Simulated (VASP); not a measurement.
# CaC2 (Immm) in VASP: notebook, part 2 of 2

VASP 6.6.1. The steps go on from the part before.

## (3) Single point, PBEsol

Input file INCAR:

```
SYSTEM = CaC2
PREC = Accurate ; ENCUT = 520
EDIFF = 1E-7 ; ISMEAR = 0
SIGMA = 0.05 ; LREAL = .FALSE.
LASPH = .TRUE. ; NELM = 100
ALGO = Fast ; ISIF = 2
LWAVE = .FALSE. ; LCHARG = .FALSE.
GGA = PS ; NBANDS = 16
```

Input file KPOINTS:

```
regular mesh
0
G
  10 10 10
  0 0 0
```

Input file POSCAR:

```
CaC2
1.0
   -1.9208369940      2.4767347215      2.6081758738
    1.9208369940     -2.4767347215      2.6081758738
    1.9208369940      2.4767347215     -2.6081758738
Ca C
1 2
Direct
    0.0000000000      0.0000000000      0.0000000000
    0.3712390700      0.5000000000      0.8712390700
    0.6287609300      0.5000000000      0.1287609300
```

Potentials or basis: VASP PAW PBE potentials, release 64 (Ca_sv, C).

Launch:

```console
> cat potpaw_PBE.64/Ca_sv/POTCAR potpaw_PBE.64/C/POTCAR > POTCAR
> mpirun -np 1 vasp_std > vasp.out
```

OUTCAR:

```text
SYSTEM = CaC2
   PREC = Accurate
   ENCUT = 520
   EDIFF = 1E-7
   ISMEAR = 0
   LREAL = .FALSE.
   LASPH = .TRUE.
   NELM = 100
   ISIF = 2
   GGA = PS

 ion  position               nearest neighbor table
   1  0.000  0.000  0.000-
   2  0.371  0.500  0.871-   3 1.28
   3  0.629  0.500  0.129-   2 1.28

  LATTYP: Found a body centered orthorhombic cell.
 ALAT       =     3.8416739880
 B/A-ratio  =     1.2894039053
 C/A-ratio  =     1.3578330082

[... 649 lines left out ...]

  FORCE on cell =-STRESS in cart. coord.  units (eV):
  Direction    XX          YY          ZZ          XY          YZ          ZX
  --------------------------------------------------------------------------------------
  -------------------------------------------------------------------------------------
  Total       -1.0152043     -2.4292464      0.1371061      0.0000000      0.0000000      0.0000000
  in kB      -32.7715624    -78.4179122      4.4258900      0.0000000      0.0000000      0.0000000
  external PRESSURE =     -35.5878615 kB  Pullay stress =       0.0000000 kB

 VOLUME and BASIS-vectors are now :
 -----------------------------------------------------------------------------
  energy-cutoff  :      520.00
  volume of cell :       49.63
      direct lattice vectors                 reciprocal lattice vectors
    -1.920836994  2.476734722  2.608175874     0.000000000  0.201878706  0.191704864
     1.920836994 -2.476734722  2.608175874     0.260303192  0.000000000  0.191704864
     1.920836994  2.476734722 -2.608175874     0.260303192  0.201878706  0.000000000

 POSITION                                       TOTAL-FORCE (eV/Angst)
 -----------------------------------------------------------------------------------
      0.00000      0.00000      0.00000        -0.000000     -0.000000      0.000000
      1.92084      1.83892      0.00000         0.000000      1.047615      0.000000
      0.00000      0.63781      2.60818         0.000000     -1.047615     -0.000000
 -----------------------------------------------------------------------------------
    total drift:                                0.000000      0.000000      0.000000

  FREE ENERGIE OF THE ION-ELECTRON SYSTEM (eV)
  ---------------------------------------------------
  free  energy   TOTEN  =       -21.1439498680 eV

  energy  without entropy=      -21.1439498680  energy(sigma->0) =      -21.14394987
```

It took 1.9 min on 1 thread of Intel Xeon 6975P-C (Granite Rapids), shared host; peak memory 0.26 GiB.

What came out:

```yaml
Free_energy: -21.1439 eV
Pressure: -3.6 GPa
Largest_force: 1.048 eV/Å
Band_gap_on_the_k_mesh: 2.18 eV (least direct gap 2.42 eV)
```

Forces in eV/Å, atoms in the order of the input:
```
Ca   0.000  0.000  0.000
C    0.000  1.048  0.000
C    0.000 -1.048  0.000
```

Caveat: the stress differs along the axes, from -8 to 0 GPa; the PAW data sets were made with another functional, which shifts forces and pressure a little. A k mesh can miss the band edges.

## (4) Single point, PBEsol

Input file INCAR:

```
PREC     = Accurate       # precision mode
ENCUT    = 520            # plane-wave cutoff, eV
EDIFF    = 1E-6           # SCF threshold, eV
ISMEAR   = 0              # smearing method
SIGMA    = 0.05           # smearing width, eV
LREAL    = False          # projectors in reciprocal space
LASPH    = True           # aspherical terms in the spheres
NELM     = 100            # most SCF steps
ALGO     = Fast           # electronic algorithm
ISIF     = 2              # what is computed and relaxed
LWAVE    = False          # write WAVECAR
LCHARG   = True           # write CHGCAR
GGA      = PS             # functional
LELF     = True           # ELF
LVHAR    = True         
NBANDS   = 16             # bands
```

Input file KPOINTS:

```
Automatic mesh
0
Gamma
  10 10 10
```

Input file POSCAR:

```
CaC2
1.0
   -1.9482812304      2.5121214270      2.5352138737
    1.9482812304     -2.5121214270      2.5352138737
    1.9482812304      2.5121214270     -2.5352138737
Ca C
1 2
Direct
    0.0000000000      0.0000000000      0.0000000000
    0.3712390700      0.5000000000      0.8712390700
    0.6287609300      0.5000000000      0.1287609300
```

Launch:

```console
> cat potpaw_PBE.64/Ca_sv/POTCAR potpaw_PBE.64/C/POTCAR > POTCAR
> mpirun -np 1 vasp_std > vasp.out
```

It took 94 s on 1 thread of Intel Xeon 6975P-C (Granite Rapids), shared host; peak memory 0.26 GiB.

Results (log left out):

```
Free energy            : -21.0597 eV
Pressure               : -4.6 GPa
Largest force          : 2.149 eV/Å
Band gap on the k mesh : 2.03 eV (least direct gap 2.24 eV)
```

Forces on the atoms (eV/Å):
```
Ca   0.000  0.000  0.000
C    0.000  2.149  0.000
C    0.000 -2.149  0.000
```

Stress tensor (GPa, compression positive):
```
 -4.28   0.00   0.00
  0.00 -13.71   0.00
  0.00   0.00   4.26
```

Levels at points of the mesh, in eV from the valence-band top:
```csv
k point,band 6,band 7,band 8,band 9,band 10,band 11,band 12,band 13
"(0.00, 0.00, 0.00)",-2.38,-2.19,-0.39,-0.22,2.03,3.31,5.74,5.89
"(0.50, 0.00, 0.00)",-4.37,-1.69,-0.99,-0.26,4.65,5.35,5.79,6.94
"(0.00, 0.50, 0.00)",-3.48,-2.80,-1.23,-0.78,3.91,6.39,6.80,6.90
"(0.50, 0.50, 0.00)",-3.61,-1.25,-1.00,-0.70,2.45,3.81,6.82,7.30
"(0.50, 0.50, 0.50)",-3.68,-1.95,-0.94,-0.85,4.33,5.03,5.87,7.18
```

Caveat: the stress differs along the axes, from -14 to 4 GPa; the PAW data sets were made with another functional, which shifts forces and pressure a little. A k mesh can miss the band edges.

## (5) Single point, PBEsol

Input file INCAR:

```
SYSTEM = CaC2
PREC = Accurate
ENCUT = 520
EDIFF = 1E-6
ISMEAR = 0
SIGMA = 0.05
LREAL = .FALSE.
LASPH = .TRUE.
NELM = 100
ALGO = Fast
ISIF = 2
LWAVE = .FALSE.
LCHARG = .TRUE.
GGA = PS
LELF = .TRUE.
LVHAR = .TRUE.
NBANDS = 16
```

Input file KPOINTS:

```
Automatic mesh
0
G
  10 10 10
  0 0 0
```

Input file POSCAR:

```
CaC2
1.0
   -2.0411938917      2.6319233754      2.3096670352
    2.0411938917     -2.6319233754      2.3096670352
    2.0411938917      2.6319233754     -2.3096670352
Ca C
1 2
Direct
    0.0000000000      0.0000000000      0.0000000000
    0.3712390700      0.5000000000      0.8712390700
    0.6287609300      0.5000000000      0.1287609300
```

Launch:

```console
> cat potpaw_PBE.64/Ca_sv/POTCAR potpaw_PBE.64/C/POTCAR > POTCAR
> mpirun -np 1 vasp_std > vasp.out
```

Run time: 90 s. Hardware: 1 thread of Intel Xeon 6975P-C (Granite Rapids), shared host; peak memory 0.26 GiB.

It converged, with:

```
Free energy            : -20.2764 eV
Pressure               : -3.5 GPa
Largest force          : 4.970 eV/Å
Band gap on the k mesh : 1.48 eV (least direct gap 1.49 eV)
```

Forces in eV/Å, atoms in the order of the input:
```
Ca   0.000  0.000  0.000
C    0.000  4.970  0.000
C    0.000 -4.970  0.000
```

Stress tensor (GPa, compression positive):
```
 -6.26   0.00   0.00
  0.00 -29.13   0.00
  0.00   0.00  25.00
```

Levels at points of the mesh, in eV from the valence-band top:
```tsv
k point	band 5	band 6	band 7	band 8	band 9	band 10	band 11	band 12	band 13	band 14
(0.00, 0.00, 0.00)	-12.19	-2.64	-2.23	-0.18	-0.01	1.48	2.76	5.64	6.35	7.14
(0.50, 0.00, 0.00)	-11.35	-4.58	-1.86	-1.14	-0.42	4.34	5.09	5.26	7.13	7.14
(0.00, 0.50, 0.00)	-11.29	-3.89	-2.87	-1.30	-0.83	3.25	6.46	6.67	7.07	7.40
(0.50, 0.50, 0.00)	-11.91	-3.95	-1.09	-0.84	-0.60	2.13	3.86	6.32	7.17	8.08
(0.50, 0.50, 0.50)	-11.81	-4.17	-1.38	-1.16	-0.57	4.40	4.45	5.44	7.00	8.43
```

Caveat: the stress differs along the axes, from -29 to 25 GPa; the PAW data sets were made with another functional, which shifts forces and pressure a little. A k mesh can miss the band edges.

## (6) The runs side by side

| cell | further INCAR settings | gap on the mesh (eV) | pressure (GPa) | largest force (eV/Å) |
| --- | --- | --- | --- | --- |
| a = 4.139 Å, angles 127.3, 110.2, 92.7°, 3 atoms | ALGO = Fast; EDIFF = 1e-07; NBANDS = 16 | 2.60 | 3.4 | 3.26 |
| a = 4.078 Å, angles 123.8, 105.2, 100.5°, 3 atoms | ALGO = Fast; EDIFF = 1e-07; NBANDS = 16 | 2.18 | -3.6 | 1.05 |
| a = 4.066 Å, angles 122.7, 103.7, 102.9°, 3 atoms | ALGO = Fast; EDIFF = 1e-06; NBANDS = 16 | 2.03 | -4.6 | 2.15 |
| a = 4.053 Å, angles 119.5, 99.0, 110.5°, 3 atoms | ALGO = Fast; EDIFF = 1e-06; NBANDS = 16 | 1.48 | -3.5 | 4.97 |

Alike in all rows: task single point; level PBEsol; potentials or basis VASP PAW PBE potentials, release 64 (Ca_sv, C); no spin polarisation; k mesh 10 × 10 × 10; cutoff (eV) 520; smearing gaussian 0.05 eV.

Caveats: the PAW data sets were made with another functional, which shifts forces and pressure a little; the stress differs along the axes, from -6 to 15 GPa (at least some runs); the stress differs along the axes, from -8 to 0 GPa (at least some runs); the stress differs along the axes, from -14 to 4 GPa (at least some runs); the stress differs along the axes, from -29 to 25 GPa (at least some runs).

Total energies depend on the potentials used, so only differences within one code and one set of settings carry meaning.
